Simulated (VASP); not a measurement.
# NiW7S16 (a cell with a defect) in VASP: further runs

One crystal, NiW7S16 (a cell with a defect), is run at these levels: PBEsol+U; tasks: relaxation of the atoms, single point.

Everything below comes from runs of VASP 6.6.1. Logs are shortened: lines on timing, memory, paths and dates and some standing lists are left out, and cuts for length are marked.

**1. Starting point**

The cell holds a defect, 24 atoms: a = 6.306 Å, b = 6.306 Å, c = 12.323 Å, α = 90.00°, β = 90.00°, γ = 120.00°.

**2. Relaxation of the atoms, PBEsol+U, collinear spin, zero start (atoms moved at random, drawn with an rms of 0.05 Å)**

INCAR

```
SYSTEM = NiW7S16
PREC     = Accurate       ! precision mode
ENCUT    = 350            ! plane-wave cutoff, eV
EDIFF    = 1E-5           ! SCF threshold, eV
ISMEAR   = 0              ! smearing method
SIGMA    = 0.03           ! smearing width, eV
LREAL    = Auto         
LASPH    = .TRUE.         ! aspherical terms in the spheres
NELM     = 120            ! most SCF steps
ALGO     = Normal         ! electronic algorithm
ISIF     = 2              ! what is computed and relaxed
LWAVE    = .FALSE.        ! write WAVECAR
LCHARG   = .FALSE.        ! write CHGCAR
ISPIN    = 2              ! spin polarisation
MAGMOM   = 0 0 0 0 0 0 0 0 0 0 0 0 0 0 0 0 0 0 0 0 0 0 0 0 ! initial moments
LORBIT   = 11             ! projections on sites
NUPDOWN  = 0              ! fixed moment
LMAXMIX  = 4              ! l up to which the mixer works
LDAU     = .TRUE.         ! DFT+U
LDAUTYPE = 2            
LDAUL    = 2 -1 -1        ! shell
LDAUU    = 5 0 0          ! U, eV
LDAUJ    = 0 0 0        
LDAUPRINT= 1            
GGA      = PS             ! functional
IBRION   = 2              ! ionic algorithm
NSW      = 60             ! ionic steps
EDIFFG   = -0.03          ! ionic threshold
ISYM     = 0            
KPAR     = 4
```

KPOINTS

```
regular mesh
0
G
  3 3 2
  0 0 0
```

POSCAR

```
NiW7S16
1.0
    6.3064000000      0.0000000000      0.0000000000
   -3.1532000000      5.4615026064      0.0000000000
    0.0000000000      0.0000000000     12.3230000000
Ni W S
1 7 16
Direct
    0.1741700000      0.3394660000      0.2501290000
    0.1660420000      0.8369630000      0.2478290000
    0.6687480000      0.3245940000      0.2507190000
    0.6639930000      0.8383010000      0.2492630000
    0.3429080000      0.1726730000      0.7493450000
    0.3296130000      0.6632780000      0.7473910000
    0.8327850000      0.1692110000      0.7500780000
    0.8234900000      0.6560310000      0.7507120000
    0.1701730000      0.3387730000      0.6243420000
    0.1713720000      0.8308990000      0.6216590000
    0.6564450000      0.3266510000      0.6215030000
    0.6655260000      0.8391850000      0.6201220000
    0.3357980000      0.1685910000      0.1260830000
    0.3442650000      0.6680620000      0.1214560000
    0.8291910000      0.1651010000      0.1242550000
    0.8425810000      0.6745210000      0.1181690000
    0.1664800000      0.3348340000      0.8749440000
    0.1553200000      0.8303200000      0.8794760000
    0.6598710000      0.3366280000      0.8777560000
    0.6686750000      0.8289550000      0.8779920000
    0.3298300000      0.1623870000      0.3793690000
    0.3319590000      0.6688190000      0.3757670000
    0.8357330000      0.1690500000      0.3746090000
    0.8323380000      0.6687840000      0.3777030000
```

Potentials or basis: VASP PAW PBE potentials, release 64 (Ni, W_sv, S).

Started as:

```sh
cat potpaw_PBE.64/Ni/POTCAR potpaw_PBE.64/W_sv/POTCAR potpaw_PBE.64/S/POTCAR > POTCAR
mpirun -np 4 vasp_std > vasp.out
```

OUTCAR:

```text
SYSTEM = NiW7S16
   PREC = Accurate
   ENCUT = 350
   EDIFF = 1E-5
   ISMEAR = 0
   LREAL = Auto
   LASPH = .TRUE.
   NELM = 120
   ISIF = 2
   ISPIN = 2
   LORBIT = 11
   NUPDOWN = 0
   GGA = PS
   IBRION = 2
   NSW = 60
   EDIFFG = -0.03
   ISYM = 0

 ion  position               nearest neighbor table
   1  0.174  0.339  0.250-  22 2.37  13 2.37  14 2.40  23 2.40  21 2.42  15 2.44   4 3.12   3 3.14
                             2 3.14   2 3.16   3 3.17   4 3.19
   2  0.166  0.837  0.248-  13 2.35  16 2.38  21 2.41  22 2.41  24 2.43  14 2.45   3 3.12   4 3.14
                             1 3.14   1 3.16   4 3.17   3 3.18
   3  0.669  0.325  0.251-  23 2.33  15 2.34  13 2.38  21 2.44  24 2.45  16 2.51   4 3.05   2 3.12
                             1 3.14   1 3.17   2 3.18   4 3.25
   4  0.664  0.838  0.249-  14 2.35  15 2.36  23 2.38  22 2.39  24 2.43  16 2.47   3 3.05   1 3.12
                             2 3.14   2 3.17   1 3.19   3 3.25
   5  0.343  0.173  0.749-  11 2.33  19 2.35   9 2.41  17 2.41  10 2.44  18 2.47   8 3.04   7 3.10
                             6 3.14   6 3.17   7 3.21   8 3.27
   6  0.330  0.663  0.747-   9 2.33  10 2.36  17 2.39  12 2.41  20 2.45  18 2.47   7 3.12   5 3.14
                             8 3.14   8 3.17   5 3.17   7 3.18
   7  0.833  0.169  0.750-  17 2.39   9 2.41  12 2.41  11 2.42  19 2.44  20 2.44   8 3.10   5 3.10
                             6 3.12   6 3.18   5 3.21   8 3.21
   8  0.823  0.656  0.751-  19 2.34  20 2.38  11 2.40  18 2.41  12 2.46  10 2.48   5 3.04   7 3.10
                             6 3.14   6 3.17   7 3.21   5 3.27
   9  0.170  0.339  0.624-   6 2.33   7 2.41   5 2.41
  10  0.171  0.831  0.622-   6 2.36   5 2.44   8 2.48
  11  0.656  0.327  0.622-   5 2.33   8 2.40   7 2.42
  12  0.666  0.839  0.620-   7 2.41   6 2.41   8 2.46
  13  0.336  0.169  0.126-   2 2.35   1 2.37   3 2.38
  14  0.344  0.668  0.121-   4 2.35   1 2.40   2 2.45
[... 8 lines left out ...]
  23  0.836  0.169  0.375-   3 2.33   4 2.38   1 2.40
  24  0.832  0.669  0.378-   2 2.43   4 2.43   3 2.45

IMPORTANT INFORMATION: All symmetrisations will be switched off!
NOSYMM: (Re-)initialisation of all symmetry stuff for point group C_1.

----------------------------------------------------------------------------------------

                                     Primitive cell

  volume of cell :     424.4339

  direct lattice vectors                    reciprocal lattice vectors
     6.306400000  0.000000000  0.000000000     0.158569073  0.091549897  0.000000000
    -3.153200000  5.461502606  0.000000000     0.000000000  0.183099794  0.000000000
     0.000000000  0.000000000 12.323000000     0.000000000  0.000000000  0.081149071

  length of vectors
     6.306400000  6.306400000 12.323000000     0.183099794  0.183099794  0.081149071

[... 485 lines left out ...]
  o =  0.9399  v = -0.3126  0.0797  0.3999 -0.1825  0.8383  0.0000  0.0000  0.0000  0.0000  0.0000      0.0000  0.0000  0.0000  0.0000  0.0000  0.0000  0.0000  0.0000  0.0000  0.0000
  o =  0.9450  v =  0.3076 -0.3393  0.7084 -0.4523 -0.2895  0.0000  0.0000  0.0000  0.0000  0.0000      0.0000  0.0000  0.0000  0.0000  0.0000  0.0000  0.0000  0.0000  0.0000  0.0000
  o =  0.9541  v =  0.0000  0.0000  0.0000  0.0000  0.0000 -0.3826 -0.3957 -0.2051 -0.6967 -0.4118      0.0000  0.0000  0.0000  0.0000  0.0000  0.0000  0.0000  0.0000  0.0000  0.0000
  o =  0.9542  v = -0.5975 -0.3373 -0.3575 -0.6146 -0.1540  0.0000  0.0000  0.0000  0.0000  0.0000      0.0000  0.0000  0.0000  0.0000  0.0000  0.0000  0.0000  0.0000  0.0000  0.0000
  o =  0.9575  v =  0.0000  0.0000  0.0000  0.0000  0.0000  0.6227  0.0494  0.1550  0.0362 -0.7645      0.0000  0.0000  0.0000  0.0000  0.0000  0.0000  0.0000  0.0000  0.0000  0.0000

--------------------------------------- Ionic step       43  -------------------------------------------

 number of electron     204.0000003 magnetization      -0.0000000

 Free energy of the ion-electron system (eV)
  ---------------------------------------------------
  ext. energy  EPLUGINS =         0.00000000
  ---------------------------------------------------
  free energy    TOTEN  =      -187.48917947 eV

  energy without entropy =     -187.48529338  energy(sigma->0) =     -187.48723643

 E-fermi :   6.9173     XC(G=0): -11.0232

 val. band max:        6.9268205359   @ k =   0.0000   0.3333   0.5000
 cond. band min:       6.9517945969   @ k =  -0.3333   0.3333   0.0000
 fundamental gap:      0.0249740611
 Fermi energy:         6.9404298323

 spin component 1

 k-point     1 :       0.0000    0.0000    0.0000
  band No.  band energies     occupation
      1     -67.6374      1.00000
      2     -67.4861      1.00000
      3     -67.4477      1.00000
      4     -67.3882      1.00000
      5     -67.3703      1.00000
      6     -67.3702      1.00000
[... 1159 lines left out ...]
    113       9.2115      0.00000
    114       9.3644      0.00000
 Fermi energy:         6.9173078345

 spin component 2

 k-point     1 :       0.0000    0.0000    0.0000
  band No.  band energies     occupation
      1     -67.5986      1.00000
      2     -67.4919      1.00000
      3     -67.4525      1.00000
      4     -67.3879      1.00000
      5     -67.3699      1.00000
      6     -67.3699      1.00000
[... 1159 lines left out ...]
    113       9.2165      0.00000
    114       9.3678      0.00000
 [bands above 114 left out]

------------------------ aborting loop because EDIFF is reached ----------------------------------------

  FORCE on cell =-STRESS in cart. coord.  units (eV):
  Direction    XX          YY          ZZ          XY          YZ          ZX
  --------------------------------------------------------------------------------------
  -------------------------------------------------------------------------------------
  Total        2.8194152      0.6764177      1.4498507      0.6001649      0.2338869      0.4048123
  in kB       10.6428885      2.5533799      5.4729787      2.2655365      0.8828894      1.5281083
  external PRESSURE =       6.2230824 kB  Pullay stress =       0.0000000 kB
[... 39 lines left out ...]
  FREE ENERGIE OF THE ION-ELECTRON SYSTEM (eV)
  ---------------------------------------------------
  free  energy   TOTEN  =      -187.4891794696 eV

  energy  without entropy=     -187.4852933806  energy(sigma->0) =     -187.48723643

 reached required accuracy - stopping structural energy minimisation

 total charge

# of ion       s       p       d       tot
------------------------------------------
    1        0.458   0.640   8.624   9.722
    2        2.345   6.337   3.390  12.072
    3        2.339   6.341   3.402  12.082
    4        2.340   6.341   3.398  12.079
    5        2.325   6.337   3.414  12.077
    6        2.325   6.337   3.414  12.077
[... 16 lines left out ...]
   23        1.354   2.324   0.000   3.678
   24        1.356   2.335   0.000   3.691
--------------------------------------------------
tot         38.484  82.334  32.473 153.291

 magnetization (x)

# of ion       s       p       d       tot
------------------------------------------
    1        0.005  -0.003  -0.118  -0.116
    2        0.002   0.001   0.082   0.085
    3       -0.000  -0.001  -0.010  -0.011
    4       -0.000   0.000  -0.013  -0.013
    5        0.000   0.000   0.001   0.001
    6        0.000   0.000   0.001   0.001
[... 16 lines left out ...]
   23        0.000   0.007   0.000   0.007
   24        0.000   0.004   0.000   0.004
--------------------------------------------------
tot          0.006   0.026  -0.058  -0.026
```

It took 1.7 h on 4 MPI ranks of AMD EPYC 9R45 (Zen 5), shared host; peak memory 0.7 GiB.

Results:

```yaml
Free_energy: -187.4892 eV
Energy_gained_by_relaxing: 43.3 meV/atom
Ionic_steps: 43
Pressure_after_relaxing: 0.6 GPa
Largest_force_after_relaxing: 0.023 eV/Å
Net_moment: 0.00 μB per cell
Site_moments: Ni -0.12; W +0.09, -0.01, +0.00, -0.00; S +0.00, -0.00, +0.01, -0.01 μB
Valence_electrons_inside_the_program's_atomic_spheres: Ni 9.72; W 12.07, 12.08; S 3.70, 3.68, 3.67, 3.69
```

Forces in eV/Å, atoms in the order of the input:
```
Ni  -0.014 -0.001 -0.018
W   -0.003  0.013  0.013
W    0.003  0.001 -0.004
W   -0.007  0.001 -0.009
W    0.000 -0.002  0.015
W    0.002  0.003  0.016
W    0.003 -0.003  0.016
W    0.000  0.005  0.010
S    0.003  0.002 -0.007
S    0.004  0.003 -0.009
S   -0.002 -0.002 -0.016
S   -0.001  0.000 -0.010
S    0.020  0.000 -0.004
S    0.003 -0.006  0.011
S    0.009  0.002  0.007
S   -0.006  0.004  0.005
S    0.004  0.004 -0.009
S    0.001  0.000 -0.012
S   -0.003  0.003 -0.010
S    0.003 -0.003 -0.012
S    0.003 -0.007  0.011
S   -0.007 -0.014 -0.008
S   -0.016 -0.012  0.011
S    0.003  0.009  0.012
```

Stress tensor (GPa, compression positive):
```
1.06 0.23 0.15
0.23 0.26 0.09
0.15 0.09 0.55
```

The path:
```
step  energy change (eV)  largest force (eV/Å)  pressure (GPa)
   1              0.0000                2.2725           -1.52
   3             -0.4773                0.5812           -1.21
   5             -0.5757                0.3607           -0.01
   7             -0.5969                0.3944            0.01
   9             -0.6284                0.7490           -0.35
  11             -0.6501                0.7780           -0.44
  13             -0.6951                0.7288           -0.41
  15             -0.7511                0.7872            0.06
  17             -0.8295                0.4358            0.74
  19             -0.8539                0.3304            0.74
  21             -0.8812                0.2748            0.46
  23             -0.9019                0.3440            0.15
  25             -0.9162                0.4959           -0.01
  27             -0.9467                0.3844            0.12
  29             -0.9888                0.2736            0.48
  31             -1.0054                0.2657            0.71
  33             -1.0257                0.2155            0.72
  35             -1.0325                0.1324            0.66
  37             -1.0374                0.1048            0.66
  39             -1.0388                0.0871            0.63
  41             -1.0397                0.0513            0.62
  43             -1.0401                0.0231            0.62
```

Final structure:
```
CELL_PARAMETERS angstrom
6.30640 0.00000 0.00000
-3.15320 5.46150 0.00000
0.00000 0.00000 12.32300
ATOMIC_POSITIONS crystal
Ni 0.24474 0.37011 0.27053
W 0.15655 0.82996 0.24867
W 0.66480 0.33070 0.24563
W 0.66389 0.83751 0.24515
W 0.33199 0.16669 0.74922
W 0.33192 0.66622 0.74922
W 0.83181 0.16640 0.74966
W 0.83190 0.66646 0.74942
S 0.16487 0.33290 0.62231
S 0.16515 0.83306 0.62251
S 0.66589 0.33320 0.62247
S 0.66575 0.83365 0.62243
S 0.30495 0.17258 0.13501
S 0.30099 0.62931 0.13622
S 0.77866 0.14049 0.10883
S 0.82230 0.66304 0.11988
S 0.16527 0.33310 0.87629
S 0.16578 0.83337 0.87653
S 0.66481 0.33331 0.87639
S 0.66471 0.83248 0.87641
S 0.35194 0.16494 0.37878
S 0.34965 0.68477 0.37793
S 0.87982 0.19105 0.35751
S 0.82917 0.66678 0.37367
```

Eigenvalues of the final occupation matrices:
| site | spin | trace | eigenvalues |
| --- | --- | --- | --- |
| site 1 d | 1 | 4.27 | 0.64 0.79 0.94 0.95 0.95 |
| site 1 d | 2 | 4.39 | 0.75 0.79 0.94 0.95 0.96 |

Caveat: the k mesh is coarse (spacing up to 0.38 Å⁻¹), so the values aren't converged; the PAW data sets were made with another functional, which shifts forces and pressure a little; the total moment is fixed, so each spin has its own Fermi level. The state reached can hang on the start; a lower one may exist.

[end of part 1 of 2]
